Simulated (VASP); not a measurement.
# What goes wrong when TePt is relaxed with a bad input, part 2 of 2

Aim: see how common mistakes in a VASP relaxation show up, on TePt. The starting structure is a measured crystal structure from the Crystallography Open Database. The first relaxation on each setting starts from this cell expanded by 3 % in volume.

VASP 6.6.1.

Results so far: reference 22.50 Å³ an atom.

The database entry behind the starting cell differs from later determinations by our own check (c about 0.8 % long), so it need not match the best structure at ambient conditions.

## 5. Relaxation with a functional's name that the tag doesn't take

Level of this step: the functional as typed; plane waves and PAW (Pt, Te) (VASP).

A slip made on purpose: a functional's name that the tag doesn't take. Against step 2 the input has GGA = PBESOL (also changed: NELM).

Input file INCAR:

```
SYSTEM = TePt
PREC = Accurate
ENCUT = 450
EDIFF = 1E-06
NELM = 60
ISMEAR = 1
SIGMA = 0.15
LREAL = .FALSE.
ALGO = Normal
GGA = PBESOL
NBANDS = 22
LASPH = .TRUE.
LORBIT = 11
LWAVE = .FALSE.
LCHARG = .FALSE.
KPAR = 16
IBRION = 2
NSW = 50
ISIF = 3
EDIFFG = -0.006
```

Input file POSCAR:

```
TePt
1.0
    2.0011200879      1.1553472214      6.7259448828
   -2.0011200879      1.1553472214      6.7259448828
    0.0000000000     -2.3106944428      6.7259448828
Pt Te
2 2
Direct
    0.6300000000      0.6300000000      0.6300000000
    0.3700000000      0.3700000000      0.3700000000
    0.9020000000      0.9020000000      0.9020000000
    0.0980000000      0.0980000000      0.0980000000
```

Input file KPOINTS:

```
Automatic mesh
0
Gamma
10 10 10
0 0 0
```

Potentials, in the order of the species: Pt and Te (PBE family, release 64).

Started as:

```bash
$ mpirun -np 16 vasp_std
```

What it wrote:

```text
[banner, memory and clock lines left out]
running   16 mpi-ranks, on    1 nodes
[...]
|                                                                             |
|           W    W    AA    RRRRR   N    N  II  N    N   GGGG   !!!           |
|           W    W   A  A   R    R  NN   N  II  NN   N  G    G  !!!           |
|           W    W  A    A  R    R  N N  N  II  N N  N  G       !!!           |
|           W WW W  AAAAAA  RRRRR   N  N N  II  N  N N  G  GGG   !            |
|           WW  WW  A    A  R   R   N   NN  II  N   NN  G    G                |
|           W    W  A    A  R    R  N    N  II  N    N   GGGG   !!!           |
|                                                                             |
|     For optimal performance we recommend to set                             |
|       NCORE = 2 up to number-of-cores-per-socket                            |
|     NCORE specifies how many cores store one orbital (NPAR=cpu/NCORE).      |
|     This setting can greatly improve the performance of VASP for DFT.       |
[...]
|     calculations (for HF NCORE is supported but not extensively tested      |
|     yet).                                                                   |
|                                                                             |

|                                                                             |
|     EEEEEEE  RRRRRR   RRRRRR   OOOOOOO  RRRRRR      ###     ###     ###     |
|     E        R     R  R     R  O     O  R     R     ###     ###     ###     |
|     E        R     R  R     R  O     O  R     R     ###     ###     ###     |
|     EEEEE    RRRRRR   RRRRRR   O     O  RRRRRR       #       #       #      |
|     E        R   R    R   R    O     O  R   R                               |
|     E        R    R   R    R   O     O  R    R      ###     ###     ###     |
|     EEEEEEE  R     R  R     R  OOOOOOO  R     R     ###     ###     ###     |
|                                                                             |
|     Error: One of the selected functionals does not exist.                  |
|                                                                             |
|       ---->  I REFUSE TO CONTINUE WITH THIS SICK JOB ... BYE!!! <----       |
|                                                                             |

1
1
1
1
1
1
1
1
1
1
1
1
1
1
1
1
```

The job ended after 6.6 s (16 MPI ranks of Intel Xeon 6975P-C (Granite Rapids), shared host).

VASP stopped with this message: “Error: One of the selected functionals does not exist”.

## 6. Relaxation with a loose electronic threshold

A slip made on purpose: a loose electronic threshold. Against step 2 the input has EDIFF = 0.01 (also changed: NELM and NSW).

Edit INCAR of step 5 so:

```diff
@@ -3,3 +3,3 @@
 ENCUT = 450
-EDIFF = 1E-06
+EDIFF = 0.01
 NELM = 60
@@ -9,3 +9,3 @@
 ALGO = Normal
-GGA = PBESOL
+GGA = PS
 NBANDS = 22
@@ -17,3 +17,3 @@
 IBRION = 2
-NSW = 50
+NSW = 30
 ISIF = 3
```

POSCAR is that of step 5.

KPOINTS is that of step 5.

Started as:

```bash
$ mpirun -np 16 vasp_std
```

What it wrote:

```text
[... set-up lines as in an earlier step ...]
 entering main loop
       N       E                     dE             d eps       ncg     rms          rms(c)
[... 8 cycles as in an earlier step ...]
DAV:   9    -0.223192622033E+02    0.58430E-03   -0.12439E-02  5922   0.694E-01
   1 F= -.22319262E+02 E0= -.22319420E+02  d E =-.223193E+02
[... from here on, the cycles between the ionic steps are left out ...]
   2 F= -.22324688E+02 E0= -.22324577E+02  d E =-.542547E-02
   3 F= -.22356534E+02 E0= -.22356588E+02  d E =-.372714E-01
   5 F= -.22354380E+02 E0= -.22354435E+02  d E =-.351181E-01
   7 F= -.22358067E+02 E0= -.22358053E+02  d E =-.366363E-02
   9 F= -.22356339E+02 E0= -.22356311E+02  d E =-.193542E-02
  11 F= -.22358595E+02 E0= -.22358561E+02  d E =0.157050E-03
  13 F= -.22357996E+02 E0= -.22357954E+02  d E =0.755834E-03
  15 F= -.22358046E+02 E0= -.22358007E+02  d E =0.705964E-03
  17 F= -.22358216E+02 E0= -.22358181E+02  d E =-.170344E-03
  19 F= -.22358205E+02 E0= -.22358166E+02  d E =-.158935E-03
  21 F= -.22358364E+02 E0= -.22358311E+02  d E =-.152801E-03
  23 F= -.22358439E+02 E0= -.22358351E+02  d E =-.228010E-03
  25 F= -.22358449E+02 E0= -.22358371E+02  d E =-.238423E-03
  27 F= -.22358455E+02 E0= -.22358379E+02  d E =-.243723E-03
  29 F= -.22358475E+02 E0= -.22358396E+02  d E =-.206321E-04
  30 F= -.22358478E+02 E0= -.22358400E+02  d E =-.230513E-04
[...]
opt :   0.4605  next Energy=   -22.358478 (dE=-0.235E-04)
```

It took 3.7 min on 16 MPI ranks; peak memory 9.3 GiB.

Parts of OUTCAR (step 6):

```text
  Total        0.0207916      0.0207916      0.0321984      0.0000000     -0.0000000      0.0000000
  in kB        0.3700593      0.3700593      0.5730843      0.0000000     -0.0000000      0.0000000
  external PRESSURE =       0.4377343 kB  Pullay stress =       0.0000000 kB

 POSITION                                       TOTAL-FORCE (eV/Angst)
 -----------------------------------------------------------------------------------
     -0.00000      0.00000     12.54767         0.000000      0.000000     -0.003295
     -0.00000      0.00000      7.36450        -0.000000      0.000000      0.003295
     -0.00000      0.00000     17.95299         0.000000     -0.000000     -0.011844
     -0.00000      0.00000      1.95918        -0.000000      0.000000      0.011844
 -----------------------------------------------------------------------------------
    total drift:                                0.000000      0.000000     -0.000000

  FREE ENERGIE OF THE ION-ELECTRON SYSTEM (eV)
  ---------------------------------------------------
  free  energy   TOTEN  =       -22.3584775585 eV

  energy  without entropy=      -22.3582444671  energy(sigma->0) =      -22.35839986

[... 1 part as in an earlier step ...]

[... 2 further parts left out ...]
[key lines of the parts left out:]
E-fermi :   8.3798
```

The relaxation used up its 30 ionic steps (NSW) before forces and stress met EDIFFG.

## 7. The runs compared

```
                                          run            ended  volume (Å³/atom)  pressure left (GPa)  core minutes
                                    reference        converged              22.5                 0.01         126.0
              only the volume free (ISIF = 7)    not converged                 -                    -         100.0
                         a cutoff far too low  stopped by VASP                 -                    -           8.8
a functional's name that the tag doesn't take  stopped by VASP                 -                    -          1.76
                 a loose electronic threshold    not converged                 -                    -          59.5
```

Core minutes are wall time times ranks, summed over the relaxations behind a row (those for a bulk modulus apart), on shared hosts.

## 8. Results

```
volume of the reference                                : 22.50 Å³/atom
run with only the volume free (ISIF = 7)               : not converged
run with a cutoff far too low                          : stopped by VASP
run with a functional's name that the tag doesn't take : stopped by VASP
run with a loose electronic threshold                  : not converged
```

In words: VASP stopped by itself in the runs with a cutoff far too low and a functional's name that the tag doesn't take. The runs with only the volume free (ISIF = 7) and a loose electronic threshold didn't converge. The reference was restarted once and the runs with a slip weren't, so their cells may not have settled fully. Further runs on this material are not shown.

[Lines on the potential files, build, host, timing and source positions are cut from VASP's logs without a mark.]

[Logs are printed without paths, hosts, clocks, repeated set-up lines and the standing remarks that a program may print on its own settings, such as how far it seeks lower states.]

[Hosts, paths, dates, database ids (printed as entryN), source tags and the programs' standing remarks are cut or masked in the printed files.]
